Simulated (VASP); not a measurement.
# YZrF7 (P2_1) in VASP: electric field gradients with r2SCAN

Aim: the electric field gradients of YZrF7 with r2SCAN.

Everything below comes from runs of VASP 6.6.1. Logs are shortened: lines on timing, memory, paths and dates and some standing lists are left out, and cuts for length are marked.

## 1. The cell of the first run

The structure is monoclinic, space group P2_1 (No. 4). The conventional cell has a = 6.030 Å, b = 5.700 Å, c = 8.198 Å, α = 90.00°, β = 102.60°, γ = 90.00°. Y (site symmetry 1) has 8 F at 2.17 to 2.35 Å within 2.9 Å. Within 2.7 Å of Zr (site symmetry 1) lie 6 F at 2.00 to 2.03 Å. Within 3.0 Å of F (site symmetry 1) lie 2 Y at 2.17 to 2.21 Å and 7 F at 2.61 to 2.91 Å. Within 3.0 Å of F (site symmetry 1) lie 1 Zr at 2.02 Å and 1 Y at 2.24 Å and 8 F at 2.64 to 2.97 Å. Within 3.1 Å of F (site symmetry 1) lie 1 Zr at 2.03 Å and 1 Y at 2.27 Å and 8 F at 2.67 to 3.06 Å. Within 3.1 Å of F (site symmetry 1) lie 1 Zr at 2.01 Å and 1 Y at 2.32 Å and 8 F at 2.62 to 3.06 Å. Within 2.9 Å of F (site symmetry 1) lie 1 Zr at 2.00 Å and 1 Y at 2.32 Å and 8 F at 2.64 to 2.88 Å. F (site symmetry 1) has 1 Zr at 2.01 Å and 1 Y at 2.35 Å and 8 F at 2.67 to 2.90 Å within 3.0 Å.

## 2. Electric field gradients, r2SCAN

Input file POSCAR:

```
YZrF7
1.0
    6.0298920175      0.0000000000      0.0000000000
    0.0000000000      5.7004483200      0.0000000000
   -1.7890648947      0.0000000000      8.0008906603
Y Zr F
2 2 14
Direct
    0.3451781100      0.8017244300      0.3138363800
    0.6548218900      0.3017244300      0.6861636200
    0.1878531300      0.7922371800      0.7745573300
    0.8121468700      0.2922371800      0.2254426700
    0.5419830300      0.6067227500      0.5231414700
    0.4580169700      0.1067227500      0.4768585300
    0.0727071000      0.0691094000      0.2302327000
    0.9272929000      0.5691094000      0.7697673000
    0.0488074600      0.5483288200      0.2408935800
    0.9511925400      0.0483288200      0.7591064200
    0.5440583600      0.5081861600      0.2112716400
    0.4559416400      0.0081861600      0.7887283600
    0.2438459800      0.8020281900      0.0246787400
    0.7561540200      0.3020281900      0.9753212600
    0.1341178100      0.7964535900      0.5232675500
    0.8658821900      0.2964535900      0.4767324500
    0.6201490900      0.9988474800      0.2166330400
    0.3798509100      0.4988474800      0.7833669600
```

Input file INCAR.step1:

```
ALGO     = Normal         # electronic algorithm
EDIFF    = 1E-4           # SCF threshold, eV
ENCUT    = 520            # plane-wave cutoff, eV
GGA      = PE             # functional
ISMEAR   = -1             # smearing method
LASPH    = True           # aspherical terms in the spheres
LCHARG   = False          # write CHGCAR
LREAL    = Auto         
LWAVE    = True           # write WAVECAR
NBANDS   = 87             # bands
NELM     = 100            # most SCF steps
PREC     = Accurate       # precision mode
SIGMA    = 0.02           # smearing width, eV
```

Input file INCAR.step2:

```
ALGO     = Normal         # electronic algorithm
EDIFF    = 1E-8           # SCF threshold, eV
ENCUT    = 520            # plane-wave cutoff, eV
ISIF     = 2              # what is computed and relaxed
ISMEAR   = -1             # smearing method
ISTART   = 1            
LASPH    = True           # aspherical terms in the spheres
LCHARG   = False          # write CHGCAR
LEFG     = True         
LMIXTAU  = True         
LREAL    = Auto         
LWAVE    = False          # write WAVECAR
METAGGA  = R2SCAN         # meta-GGA
NBANDS   = 87             # bands
NELM     = 100            # most SCF steps
PREC     = Accurate       # precision mode
SIGMA    = 0.02           # smearing width, eV
```

Input file KPOINTS:

```
k-points
0
Gamma
  4 4 3
```

Potentials or basis: VASP PAW PBE potentials, release 64 (Y_sv, Zr_sv, F).

Started as:

```
cat potpaw_PBE.64/Y_sv/POTCAR potpaw_PBE.64/Zr_sv/POTCAR potpaw_PBE.64/F/POTCAR > POTCAR
cp INCAR.step1 INCAR
mpirun -np 1 vasp_std > vasp.out
cp INCAR.step2 INCAR
mpirun -np 1 vasp_std > vasp.out
```

OUTCAR:

```text
EDIFF = 1E-8
   ENCUT = 520
   ISIF = 2
   ISMEAR = -1
   ISTART = 1
   LASPH = True
   LREAL = Auto
   METAGGA = R2SCAN
   NELM = 100
   PREC = Accurate

 ion  position               nearest neighbor table
   1  0.345  0.802  0.314-   5 2.17   6 2.21   7 2.24   9 2.27  17 2.29  13 2.32  11 2.32  15 2.35
                             3 4.09   2 4.29   2 4.29
   2  0.655  0.302  0.686-   6 2.17   5 2.21   8 2.24  10 2.27  18 2.29  14 2.32  12 2.32  16 2.35
                             4 4.09   1 4.29   1 4.29
   3  0.188  0.792  0.775-  13 2.00  15 2.01  12 2.01   8 2.02  10 2.03  18 2.03   1 4.09
   4  0.812  0.292  0.225-  14 2.00  16 2.01  11 2.01   7 2.02   9 2.03  17 2.03   2 4.09
   5  0.542  0.607  0.523-   1 2.17   2 2.21
   6  0.458  0.107  0.477-   2 2.17   1 2.21
   7  0.073  0.069  0.230-   4 2.02   1 2.24
   8  0.927  0.569  0.770-   3 2.02   2 2.24
   9  0.049  0.548  0.241-   4 2.03   1 2.27
  10  0.951  0.048  0.759-   3 2.03   2 2.27
  11  0.544  0.508  0.211-   4 2.01   1 2.32
  12  0.456  0.008  0.789-   3 2.01   2 2.32
  13  0.244  0.802  0.025-   3 2.00   1 2.32
  14  0.756  0.302  0.975-   4 2.00   2 2.32
  15  0.134  0.796  0.523-   3 2.01   1 2.35
  16  0.866  0.296  0.477-   4 2.01   2 2.35
  17  0.620  0.999  0.217-   4 2.03   1 2.29
  18  0.380  0.499  0.783-   3 2.03   2 2.29

  LATTYP: Found a simple monoclinic cell.
 ALAT       =     6.0298920175
 B/A-ratio  =     0.9453649093
 C/A-ratio  =     1.3596388993
 COS(beta)  =    -0.2182192093

  Lattice vectors:

 A1 = (   6.0298920175,   0.0000000000,   0.0000000000)
 A2 = (   0.0000000000,   5.7004483200,   0.0000000000)
 A3 = (  -1.7890648947,   0.0000000000,   8.0008906603)

Analysis of symmetry for initial positions (statically):
=====================================================================
 Subroutine PRICEL returns:
 Original cell was already a primitive cell.

 Routine SETGRP: Setting up the symmetry group for a
 simple monoclinic supercell.

 Subroutine GETGRP returns: Found  2 space group operations
 (whereof  1 operations were pure point group operations)
 out of a pool of  4 trial point group operations.

The static configuration has the point symmetry C_1 .
 The point group associated with its full space group is C_2 .

Analysis of symmetry for dynamics (positions and initial velocities):
=====================================================================
 Subroutine PRICEL returns:
 Original cell was already a primitive cell.

 Routine SETGRP: Setting up the symmetry group for a
 simple monoclinic supercell.

 Subroutine GETGRP returns: Found  2 space group operations
 (whereof  1 operations were pure point group operations)
 out of a pool of  4 trial point group operations.

The dynamic configuration has the point symmetry C_1 .
 The point group associated with its full space group is C_2 .

 Subroutine INISYM returns: Found  2 space group operations
 (whereof  1 operations are pure point group operations),
 and found     1 'primitive' translations

----------------------------------------------------------------------------------------

                                     Primitive cell

  volume of cell :     275.0153

  direct lattice vectors                    reciprocal lattice vectors
     6.029892017  0.000000000  0.000000000     0.165840449  0.000000000  0.037083287
     0.000000000  5.700448320  0.000000000     0.000000000  0.175424799  0.000000000
    -1.789064895  0.000000000  8.000890660     0.000000000  0.000000000  0.124986085

  length of vectors
     6.029892017  5.700448320  8.198475746     0.169935943  0.175424799  0.124986085

  position of ions in fractional coordinates (direct lattice)
     0.345178110  0.801724430  0.313836380
     0.654821890  0.301724430  0.686163620
     0.187853130  0.792237180  0.774557330
     0.812146870  0.292237180  0.225442670
     0.541983030  0.606722750  0.523141470
     0.458016970  0.106722750  0.476858530
[... 107 lines left out ...]
   ISIF   =      2    stress and relaxation
   ISYM   =      2    0-nonsym 1-usesym 2-fastsym
   POTIM  = 0.5000    time-step for ionic-motion
   TEBEG  =    0.0;   TEEND  =   0.0 temperature during run
   PSTRESS=    0.0 pullay stress
   NELECT =     144.0000    total number of electrons
   NUPDOWN=      -1.0000    fix difference up-down
   EMIN   =  10.00;   EMAX   =-10.00  energy-range for DOS
   EFERMI =   0.00;   METHOD = LEGACY
   ISMEAR =    -1;   SIGMA  =   0.02  broadening in eV -4-tet -1-fermi 0-gaus
   EFERMI_NEDOS =   21; number of points for ismear=-14 and -15
   IALGO  =     38    algorithm
   IMIX   =      4    mixing-type and parameters
     AMIX     =   0.40;   BMIX     =  1.00
     AMIX_MAG =   1.60;   BMIX_MAG =  1.00
  volume/ion in A,a.u.               =      15.28       103.11
  Fermi-wavevector in a.u.,A,eV,Ry     =   1.319502  2.493497 23.688905  1.741085
  Thomas-Fermi vector in A             =   2.449395
   LORBIT       =      0    0 simple, 1 ext, 2 COOP (PROOUT), +10 PAW based schemes
   METAGGA = R2SCAN    functional components
   LHFCALC =     F    Hartree Fock is set to
   AEXX    =    0.0000 exact exchange contribution
   IVDW    =     0    specifies the selected vdW correction
   LEPSILON=     F    determine dielectric tensor
   LRPA    =     F    only Hartree local field effects (RPA)
 non-spin polarized calculation
  energy-cutoff  :      520.00
  volume of cell :      275.02
 maximum number of plane-waves:      7426
 NGX is ok and might be reduce to    48
   NGX = 23   NGY = 21   NGZ = 31

 number of electron     143.9999976 magnetization

 Free energy of the ion-electron system (eV)
  ---------------------------------------------------
  ext. energy  EPLUGINS =         0.00000000
  ---------------------------------------------------
  free energy    TOTEN  =      -205.48194765 eV

  energy without entropy =     -205.48194765  energy(sigma->0) =     -205.48194765

 E-fermi :  -1.8981     XC(G=0):  -9.3537

 val. band max:       -2.3563005964   @ k =   0.5000   0.0000   0.3333
 cond. band min:       4.5149552652   @ k =   0.0000   0.0000   0.0000
 fundamental gap:      6.8712558616
 Fermi energy:        -1.8981491143

 k-point     1 :       0.0000    0.0000    0.0000
  band No.  band energies     occupation
      1     -50.3820      2.00000
      2     -50.3819      2.00000
      3     -41.9250      2.00000
      4     -41.9158      2.00000
      5     -28.3403      2.00000
      6     -28.3402      2.00000
[... 1816 lines left out ...]
     83       7.5800      0.00000
     84       7.5800      0.00000
 [bands above 84 left out]

------------------------ aborting loop because EDIFF is reached ----------------------------------------

  FORCE on cell =-STRESS in cart. coord.  units (eV):
  Direction    XX          YY          ZZ          XY          YZ          ZX
  --------------------------------------------------------------------------------------
  -------------------------------------------------------------------------------------
  Total        0.2945428      0.3821960      0.3049896      0.0000000      0.0000000     -0.0184207
  in kB        1.7159400      2.2265880      1.7768006      0.0000000      0.0000000     -0.1073150
  external PRESSURE =       1.9064429 kB  Pullay stress =       0.0000000 kB

 VOLUME and BASIS-vectors are now :
 -----------------------------------------------------------------------------
  energy-cutoff  :      520.00
  volume of cell :      275.02
      direct lattice vectors                 reciprocal lattice vectors
     6.029892017  0.000000000  0.000000000     0.165840449  0.000000000  0.037083287
     0.000000000  5.700448320  0.000000000     0.000000000  0.175424799  0.000000000
    -1.789064895  0.000000000  8.000890660     0.000000000  0.000000000  0.124986085

 POSITION                                       TOTAL-FORCE (eV/Angst)
 -----------------------------------------------------------------------------------
      1.51991      4.57019      2.51097        -0.000218     -0.005615     -0.010411
      2.72091      1.71996      5.48992         0.000218     -0.005615      0.010411
     -0.25300      4.51611      6.19715         0.001760     -0.006283     -0.003116
      4.49383      1.66588      1.80374        -0.001760     -0.006283      0.003116
      2.33217      3.45859      4.18560         0.002473     -0.000343      0.009048
      1.90866      0.60837      3.81529        -0.002473     -0.000343     -0.009048
[... 10 lines left out ...]
      3.35186      5.69388      1.73326        -0.001291      0.003226      0.000184
      0.88897      2.84365      6.26763         0.001291      0.003226     -0.000184
 -----------------------------------------------------------------------------------
    total drift:                                0.000001     -0.004084     -0.000005

  FREE ENERGIE OF THE ION-ELECTRON SYSTEM (eV)
  ---------------------------------------------------
  free  energy   TOTEN  =      -205.4819476480 eV

  energy  without entropy=     -205.4819476480  energy(sigma->0) =     -205.48194765

 Electric field gradients (V/A^2)
---------------------------------------------------------------------
 ion       V_xx      V_yy      V_zz      V_xy      V_xz      V_yz
---------------------------------------------------------------------
   1      25.463    -0.196   -25.267    15.958   -22.069    -1.437
   2      25.463    -0.196   -25.267   -15.958   -22.069     1.437
   3      -0.302    17.755   -17.453   -10.743     2.395     1.607
   4      -0.302    17.755   -17.453    10.743     2.395    -1.607
   5     -19.969    14.890     5.079    -3.476    21.711   -36.804
   6     -19.969    14.890     5.079     3.476    21.711    36.804
[... 10 lines left out ...]
  17      13.835    12.853   -26.688    36.207    -5.016   -12.512
  18      13.835    12.853   -26.688   -36.207    -5.016    12.512
---------------------------------------------------------------------

 Electric field gradients after diagonalization (V/A^2)
 (convention: |V_zz| > |V_xx| > |V_yy|)
----------------------------------------------------------------------
 ion       V_xx      V_yy      V_zz     asymmetry (V_yy - V_xx)/ V_zz
----------------------------------------------------------------------
   1     -34.117    -5.618    39.735       0.717
   2     -34.117    -5.618    39.735       0.717
   3     -18.093    -4.671    22.765       0.590
   4     -18.093    -4.671    22.765       0.590
   5     -39.388   -11.890    51.278       0.536
   6     -39.388   -11.890    51.278       0.536
[... 10 lines left out ...]
  17     -31.807   -19.710    51.517       0.235
  18     -31.807   -19.710    51.517       0.235
----------------------------------------------------------------------

           NMR quadrupolar parameters

 Cq : quadrupolar parameter    Cq=e*Q*V_zz/h
 eta: asymmetry parameters     (V_yy - V_xx)/ V_zz
 Q  : nuclear electric quadrupole moment in mb (millibarn)
----------------------------------------------------------------------
 ion       Cq(MHz)       eta       Q (mb)
----------------------------------------------------------------------
   1       0.096       0.717       1.000
   2       0.096       0.717       1.000
   3       0.055       0.590       1.000
   4       0.055       0.590       1.000
   5       0.124       0.536       1.000
   6       0.124       0.536       1.000
[... 10 lines left out ...]
  17       0.125       0.235       1.000
  18       0.125       0.235       1.000
----------------------------------------------------------------------
```

It took 22 min on 1 thread of Intel Xeon 6975P-C (Granite Rapids), shared host; peak memory 0.56 GiB.

Results:

```
Free energy                             : -205.4819 eV
Pressure                                : 0.2 GPa
Largest force                           : 0.017 eV/Å
Band gap on the k mesh                  : 6.87 eV (least direct gap 6.89 eV)
Largest electric field gradient by atom : Y +39.7; Zr +22.8; F +51.3, +53.0, +54.8, +48.6, +53.6, +44.9, +51.5 (each value once) V/Å²
```

Forces in eV/Å, atoms in the order of the input:
```
Y    0.000 -0.006 -0.010
Y    0.000 -0.006  0.010
Zr   0.002 -0.006 -0.003
Zr  -0.002 -0.006  0.003
F    0.002  0.000  0.009
F   -0.002  0.000 -0.009
F    0.004 -0.011  0.002
F   -0.004 -0.011 -0.002
F    0.006 -0.003  0.000
F   -0.006 -0.003  0.000
F    0.010  0.007 -0.001
F   -0.010  0.007  0.001
F    0.012  0.004  0.010
F   -0.012  0.004 -0.010
F   -0.002  0.012  0.000
F    0.002  0.012  0.000
F   -0.001  0.003  0.000
F    0.001  0.003  0.000
```

Electric field gradients, principal values (V/Å²):
```
atom    least   middle  greatest (by size)
 1 Y   -5.618  -34.117              39.735
 2 Y   -5.618  -34.117              39.735
3 Zr   -4.671  -18.093              22.765
4 Zr   -4.671  -18.093              22.765
 5 F  -11.890  -39.388              51.278
 6 F  -11.890  -39.388              51.278
 7 F  -22.099  -30.857              52.957
 8 F  -22.099  -30.857              52.957
 9 F  -19.763  -35.064              54.827
10 F  -19.763  -35.064              54.827
11 F  -12.376  -36.229              48.605
12 F  -12.376  -36.229              48.605
13 F  -24.670  -28.893              53.563
14 F  -24.670  -28.893              53.563
15 F  -18.377  -26.476              44.854
16 F  -18.377  -26.476              44.854
17 F  -19.710  -31.807              51.517
18 F  -19.710  -31.807              51.517
```

Caveat: without QUAD_EFG the Cq values of the log hold for a quadrupole moment of 1 mb, not for the nuclei; the PAW data sets were made with another functional, which shifts forces and pressure a little.
